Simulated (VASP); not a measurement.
**Bi2Pd (Urvantsevite): cell size against the level of theory**

Which functional gives the lattice of Bi2Pd (Urvantsevite) as experiment finds it, and is a dearer one worth its cost? The levels: LDA, PBEsol, r2SCAN, r2SCAN + rVV10, vdW-DF-cx, rev-vdW-DF2 and optB88-vdW. LASPH is on for some levels and off for others; the table marks which. The start is a cell from a database of measured crystal structures.

Calculated with VASP 6.6.1; LDA; plane waves and PAW (Bi_d, Pd), in the first sound run; inputs show where later runs differ.

**What experiment says.**

“Low-temperature thermal expansion of the topological material candidates beta-PtBi2 and beta-Bi2Pd” (2022, arxiv:2204.02327) reports for Bi2Pd, tetragonal beta phase, by X-ray diffraction (quenched self-flux single crystals): lattice constant a (tetragonal a) 3.369 ± 0.006 Å; lattice constant c (tetragonal c) 12.98 ± 0.02 Å.

### Step 1. Starting point

Before any relaxation, the start is as follows. The structure is tetragonal, space group I4/mmm (No. 139). Conventional cell: a = 3.362 Å, b = 3.362 Å, c = 12.983 Å, α = 90.00°, β = 90.00°, γ = 90.00°. Bi has 4 Pd at 2.97 Å nearest. Pd has 8 Bi at 2.97 Å nearest. Farther neighbours are not listed.

As a file:

```xyz
3
Lattice="-1.6810 1.6810 6.4915 1.6810 -1.6810 6.4915 1.6810 1.6810 -6.4915" Properties=species:S:1:pos:R:3 pbc="T T T"
Bi    0.0000    0.0000    4.7128
Bi    0.0000    0.0000    8.2702
Pd    0.0000    0.0000    0.0000
```

### Step 2. Relaxation with LDA

The start need not lie at this functional's minimum. ISIF = 3 frees volume, shape and positions, and EDIFFG sets the threshold on forces and stress at which the search stops. LDA, the lowest rung, knows the local density alone.

File INCAR:

```
SYSTEM = Bi2Pd
PREC = Accurate
ENCUT = 520
EDIFF = 1E-06
NELM = 100
ISMEAR = -1
SIGMA = 0.05
LREAL = .FALSE.
ALGO = Normal
GGA = CA
NBANDS = 26
LORBIT = 11
LWAVE = .FALSE.
LCHARG = .FALSE.
KPAR = 4
IBRION = 2
NSW = 60
ISIF = 3
EDIFFG = -0.01
```

File POSCAR:

```
Bi2Pd
1.0
   -1.6810000000      1.6810000000      6.4915000000
    1.6810000000     -1.6810000000      6.4915000000
    1.6810000000      1.6810000000     -6.4915000000
Bi Pd
2 1
Direct
    0.3630000000      0.3630000000      0.0000000000
    0.6370000000      0.6370000000      0.0000000000
    0.0000000000      0.0000000000      0.0000000000
```

File KPOINTS:

```
Automatic mesh
0
Gamma
9 9 9
0 0 0
```

Potentials, in the order of the species: Bi_d and Pd (PBE family, release 64).

Launch:

```console
> mpirun -np 4 vasp_std
```

Log:

```text
[banner, memory and clock lines left out]
running    4 mpi-ranks, on    1 nodes
 distrk:  each k-point on    1 cores,    4 groups
 distr:  one band on    1 cores,    1 groups

 POSCAR found type information on POSCAR BiPd
 POSCAR found :  2 types and       3 ions
|                                                                             |
|               ----> ADVICE to this user running VASP <----                  |
|                                                                             |
|     You enforced a specific xc type in the INCAR file but a different       |
|     [... a line on the potential file left out ...]
|     I HOPE YOU KNOW WHAT YOU ARE DOING!                                     |
|                                                                             |

 LDA part: xc-table for (Slater(with rela. corr.)+CA(PZ))
 , standard interpolation
 POSCAR, INCAR and KPOINTS ok, starting setup
 FFT: planning ... GRIDC
 FFT: planning ... GRID_SOFT
 FFT: planning ... GRID
 WAVECAR not read
 entering main loop
       N       E                     dE             d eps       ncg     rms          rms(c)
DAV:   1     0.412736180555E+03    0.41274E+03   -0.20747E+04  3908   0.189E+03
DAV:   2     0.198440940890E+02   -0.39289E+03   -0.38478E+03  3956   0.485E+02
DAV:   3    -0.154152756539E+02   -0.35259E+02   -0.34709E+02  4754   0.159E+02
DAV:   4    -0.166021384454E+02   -0.11869E+01   -0.11841E+01  4676   0.301E+01
DAV:   5    -0.166558671993E+02   -0.53729E-01   -0.53722E-01  5462   0.589E+00    0.482E+00
DAV:   6    -0.164011257117E+02    0.25474E+00   -0.55914E-01  4256   0.650E+00    0.216E+00
DAV:   7    -0.163566059294E+02    0.44520E-01   -0.22929E-01  4660   0.399E+00    0.117E+00
DAV:   8    -0.163425966486E+02    0.14009E-01   -0.83909E-02  4512   0.192E+00    0.370E-01
DAV:   9    -0.163414410312E+02    0.11556E-02   -0.78299E-03  5258   0.777E-01    0.810E-02
DAV:  10    -0.163413765209E+02    0.64510E-04   -0.62943E-04  4246   0.188E-01    0.293E-02
DAV:  11    -0.163413719814E+02    0.45395E-05   -0.79753E-05  5038   0.630E-02    0.550E-03
DAV:  12    -0.163413723466E+02   -0.36515E-06   -0.38875E-06  3988   0.134E-02
   1 F= -.16341372E+02 E0= -.16334705E+02  d E =-.163414E+02
 curvature:   0.00 expect dE= 0.000E+00 dE for cont linesearch  0.000E+00
 trial: gam= 0.00000 g(F)=  0.798E-02 g(S)=  0.110E+00 ort = 0.000E+00 (trialstep = 0.100E+01)
 search vector abs. value=  0.118E+00
 bond charge predicted
       N       E                     dE             d eps       ncg     rms          rms(c)
DAV:   1    -0.192639936303E+02   -0.29226E+01   -0.66290E+01  4216   0.980E+01    0.108E+01
DAV:   2    -0.170589933451E+02    0.22050E+01   -0.15606E+01  4196   0.362E+01    0.489E+00
DAV:   3    -0.164063296227E+02    0.65266E+00   -0.22929E+00  4698   0.163E+01    0.174E+00
DAV:   4    -0.163343631039E+02    0.71967E-01   -0.54772E-01  5380   0.799E+00    0.513E-01
DAV:   5    -0.163327175985E+02    0.16455E-02   -0.40534E-02  4136   0.152E+00    0.250E-01
DAV:   6    -0.163334267625E+02   -0.70916E-03   -0.10722E-02  4502   0.642E-01    0.699E-02
DAV:   7    -0.163335917484E+02   -0.16499E-03   -0.10988E-03  5354   0.338E-01    0.522E-02
DAV:   8    -0.163335669758E+02    0.24773E-04   -0.20146E-04  4234   0.127E-01    0.545E-03
DAV:   9    -0.163335672297E+02   -0.25386E-06   -0.10032E-05  4264   0.266E-02    0.252E-03
DAV:  10    -0.163335672660E+02   -0.36342E-07   -0.78136E-07  2248   0.920E-03
   2 F= -.16333567E+02 E0= -.16327405E+02  d E =0.780508E-02
[...]
3 F= -.16370577E+02 E0= -.16364120E+02  d E =-.292042E-01
[...]
4 F= -.16370574E+02 E0= -.16364122E+02  d E =-.292016E-01
[...]
5 F= -.16371074E+02 E0= -.16364676E+02  d E =-.500550E-03
[...]
6 F= -.16371437E+02 E0= -.16365164E+02  d E =-.862876E-03
 curvature:  -1.46 expect dE=-0.801E-04 dE for cont linesearch -0.176E-04
 ZBRENT: interpolating
 opt :   2.5747  next Energy=   -16.371452 (dE=-0.878E-03)
 bond charge predicted
       N       E                     dE             d eps       ncg     rms          rms(c)
DAV:   1    -0.163717133809E+02   -0.27655E-03   -0.14923E-02  4350   0.877E-01    0.817E-02
DAV:   2    -0.163715416716E+02    0.17171E-03   -0.58243E-04  5154   0.275E-01    0.493E-02
DAV:   3    -0.163714472584E+02    0.94413E-04   -0.19867E-04  5334   0.155E-01    0.960E-03
DAV:   4    -0.163714498245E+02   -0.25662E-05   -0.42869E-05  4228   0.575E-02    0.494E-03
DAV:   5    -0.163714494403E+02    0.38420E-06   -0.20436E-06  2770   0.134E-02
   7 F= -.16371449E+02 E0= -.16365156E+02  d E =-.875527E-03
 curvature:  -1.22 expect dE=-0.317E-04 dE for cont linesearch -0.319E-06
 trial: gam= 0.03831 g(F)=  0.664E-05 g(S)=  0.192E-04 ort =-0.132E-04 (trialstep = 0.123E+01)
 search vector abs. value=  0.258E-04
 reached required accuracy - stopping structural energy minimisation
```

Run time: 6 min. Hardware: 4 MPI ranks of AMD EPYC 9R14 (Zen 4), shared host; peak memory 1.5 GiB; 24 min of CPU time.

The logs omit lines about the potential files and the build; timing stands in the text.

From OUTCAR (step 2):

```text
ion  position               nearest neighbor table
   1  0.363  0.363  0.000-   3 2.97   3 2.97   3 2.97   3 2.97   2 3.56   2 3.78   2 3.78   2 3.78
                             2 3.78
   2  0.637  0.637  0.000-   3 2.97   3 2.97   3 2.97   3 2.97   1 3.56   1 3.78   1 3.78   1 3.78
                             1 3.78
   3  0.000  0.000  0.000-   2 2.97   2 2.97   2 2.97   1 2.97   2 2.97   1 2.97   1 2.97   1 2.97

  LATTYP: Found a body centered tetragonal cell.
 ALAT       =     3.3620000000
 C/A-ratio  =     3.8616894706

 Subroutine GETGRP returns: Found 16 space group operations
 (whereof 16 operations were pure point group operations)

The static configuration has the point symmetry D_4h.

 Found     75 irreducible k-points:

   k-points           NKPTS =     75   k-points in BZ     NKDIM =     75   number of bands    NBANDS=     26

   dimension x,y,z NGX =    54 NGY =   54 NGZ =   54
   dimension x,y,z NGXF=   108 NGYF=  108 NGZF=  108

   ENCUT  =  520.0 eV  38.22 Ry    6.18 a.u.  12.85 12.85 12.85*2*pi/ulx,y,z

   NELECT =      40.0000    total number of electrons

 k-points in reciprocal lattice and weights: Automatic mesh
   0.00000000  0.00000000  0.00000000       0.001
   0.11111111 -0.00000000  0.00000000       0.011
   0.22222222 -0.00000000  0.00000000       0.011
   0.33333333 -0.00000000  0.00000000       0.011
   0.44444444 -0.00000000  0.00000000       0.011
   0.11111111  0.11111111  0.00000000       0.011
   0.22222222  0.11111111  0.00000000       0.022
   0.33333333  0.11111111 -0.00000000       0.022
   0.44444444  0.11111111  0.00000000       0.022
[...]
-0.44444444  0.44444444  0.44444444       0.005
  -0.44444444 -0.44444444  0.44444444       0.003

 average (electrostatic) potential at core
       1-101.6050       2-101.6050       3 -71.3507

 E-fermi :   9.3793

 k-point     1 :       0.0000    0.0000    0.0000
  band No.  band energies     occupation
    ...
     14       5.2349      2.00000
     15       5.9888      2.00000
     16       5.9888      2.00000
     17       6.4510      2.00000
     18       6.6197      2.00000
     19      11.2185      0.00000
     20      11.7646      0.00000
     21      11.7646      0.00000
     22      12.5715      0.00000
     23      12.5715      0.00000
    ...

 k-point     2 :       0.1111   -0.0000    0.0000
  band No.  band energies     occupation
    ...
     14       5.2665      2.00000
     15       5.9067      2.00000
     16       6.0367      2.00000
     17       6.4560      2.00000
     18       6.5101      2.00000
     19       9.9277      0.00003
     20      10.4635      0.00000
     21      11.9673      0.00000
     22      12.1555      0.00000
     23      12.7503      0.00000
    ...

 k-point     3 :       0.2222   -0.0000    0.0000
  band No.  band energies     occupation
    ...
     16       6.1558      2.00000
     17       6.2602      2.00000
     18       6.4254      2.00000
     19       7.7903      2.00000
     20       8.6135      2.00000
     21      12.1736      0.00000
     22      12.4738      0.00000
     23      13.2703      0.00000
     24      15.6738      0.00000
     25      16.3362      0.00000
    ...

  Total        0.0201627      0.0201627      0.0195751      0.0000000      0.0000000      0.0000000
  in kB        0.4558949      0.4558949      0.4426079      0.0000000      0.0000000      0.0000000
  external PRESSURE =       0.4514659 kB  Pullay stress =       0.0000000 kB

  energy-cutoff  :      520.00
  volume of cell :       70.86
      direct lattice vectors                 reciprocal lattice vectors
    -1.667799529  1.667799529  6.368652901     0.000000000  0.299796223  0.078509538
     1.667799529 -1.667799529  6.368652901     0.299796223  0.000000000  0.078509538
     1.667799529  1.667799529 -6.368652901     0.299796223  0.299796223  0.000000000

 POSITION                                       TOTAL-FORCE (eV/Angst)
 -----------------------------------------------------------------------------------
      0.00000      0.00000      4.63357         0.000000      0.000000     -0.008295
      0.00000      0.00000      8.10373         0.000000      0.000000      0.008295
      0.00000      0.00000     -0.00000        -0.000000     -0.000000      0.000000
 -----------------------------------------------------------------------------------
    total drift:                                0.000000      0.000000     -0.000000

  FREE ENERGIE OF THE ION-ELECTRON SYSTEM (eV)
  ---------------------------------------------------
  free  energy   TOTEN  =       -16.3714494403 eV

  energy  without entropy=      -16.3588625829  energy(sigma->0) =      -16.36515601

 reached required accuracy - stopping structural energy minimisation

 total charge
# of ion       s       p       d       tot
------------------------------------------
    1        1.546   1.320   9.946  12.812
    2        1.546   1.320   9.946  12.812
    3        0.408   0.411   8.642   9.461
--------------------------------------------------
tot          3.499   3.052  28.534  35.085

[... 3 further parts left out ...]
```

The PAW data sets were made with PBE, though LDA sets exist; this is a small mismatch. The run keeps the 16 symmetry operations of its start, so it cannot find a distortion of lower symmetry.

Step by step:

```tsv
step	energy less that of the first step (eV)	largest force (eV/Å)	pressure (GPa)	volume (Å³)
1	0.0000	0.2876	-3.29	73.37
2	0.0078	0.3058	4.40	68.17
3	-0.0292	0.0327	0.00	70.84
4	-0.0292	0.0256	0.05	70.79
5	-0.0297	0.0149	0.08	70.82
6	-0.0301	0.0137	0.06	70.87
7	-0.0301	0.0083	0.05	70.86
```

```tsv
conventional cell, symmetrised	before	after	change
a (Å)	3.362	3.336	-0.8 %
b (Å)	3.362	3.336	-0.8 %
c (Å)	12.983	12.737	-1.9 %
volume (Å³/atom)	24.46	23.62	-3.4 %
```

The relaxed structure:

```cif
data_structure
_symmetry_space_group_name_H-M 'P 1'
_symmetry_Int_Tables_number 1
_cell_length_a 6.7914
_cell_length_b 6.7914
_cell_length_c 6.7914
_cell_angle_alpha 151.568
_cell_angle_beta 151.568
_cell_angle_gamma 40.644
_cell_volume 70.86
loop_
_atom_site_label
_atom_site_type_symbol
_atom_site_fract_x
_atom_site_fract_y
_atom_site_fract_z
_atom_site_occupancy
Bi1 Bi 0.36378 0.36378 0.00000 1
Bi2 Bi 0.63622 0.63622 0.00000 1
Pd3 Pd 0.00000 0.00000 0.00000 1
```

Numbers from this step:

| Item | Value |
| --- | --- |
| electrons | 40 |
| bands | 26 |
| irreducible k points | 75 |
| symmetry operations | 16 |
| free energy (TOTEN) | -16.37 eV |
| energy at zero smearing | -16.37 eV |
| Fermi energy | 9.379 eV |
| pressure | 0.04515 GPa |
| metallic | yes |
| SCF cycles over all ionic steps | 54 |

It ends with a largest force of 0.008 eV/Å and a pressure of 0.05 GPa. The volume lies -3.4 % from that of the database's start, which holds the thermal and zero-point expansion of its experiment. LDA is known to overbind. The conventional cell has a = 3.336 and c = 12.737 Å.

[end of part 1 of 3]

[Lines on the potential files, build, host, timing and source positions are cut from VASP's logs without a mark.]

[Logs are printed without paths, hosts, clocks, repeated set-up lines and the standing remarks that a program may print on its own settings, such as how far it seeks lower states.]

[Hosts, paths, dates, database ids (printed as entryN), source tags and the programs' standing remarks are cut or masked in the printed files.]

[A measured line is paired with the nearest computed mode of its activity, which favours agreement.]

[In band tables of VASP the shares of atoms and orbitals are scaled to a sum of 1 inside the atoms' spheres.]
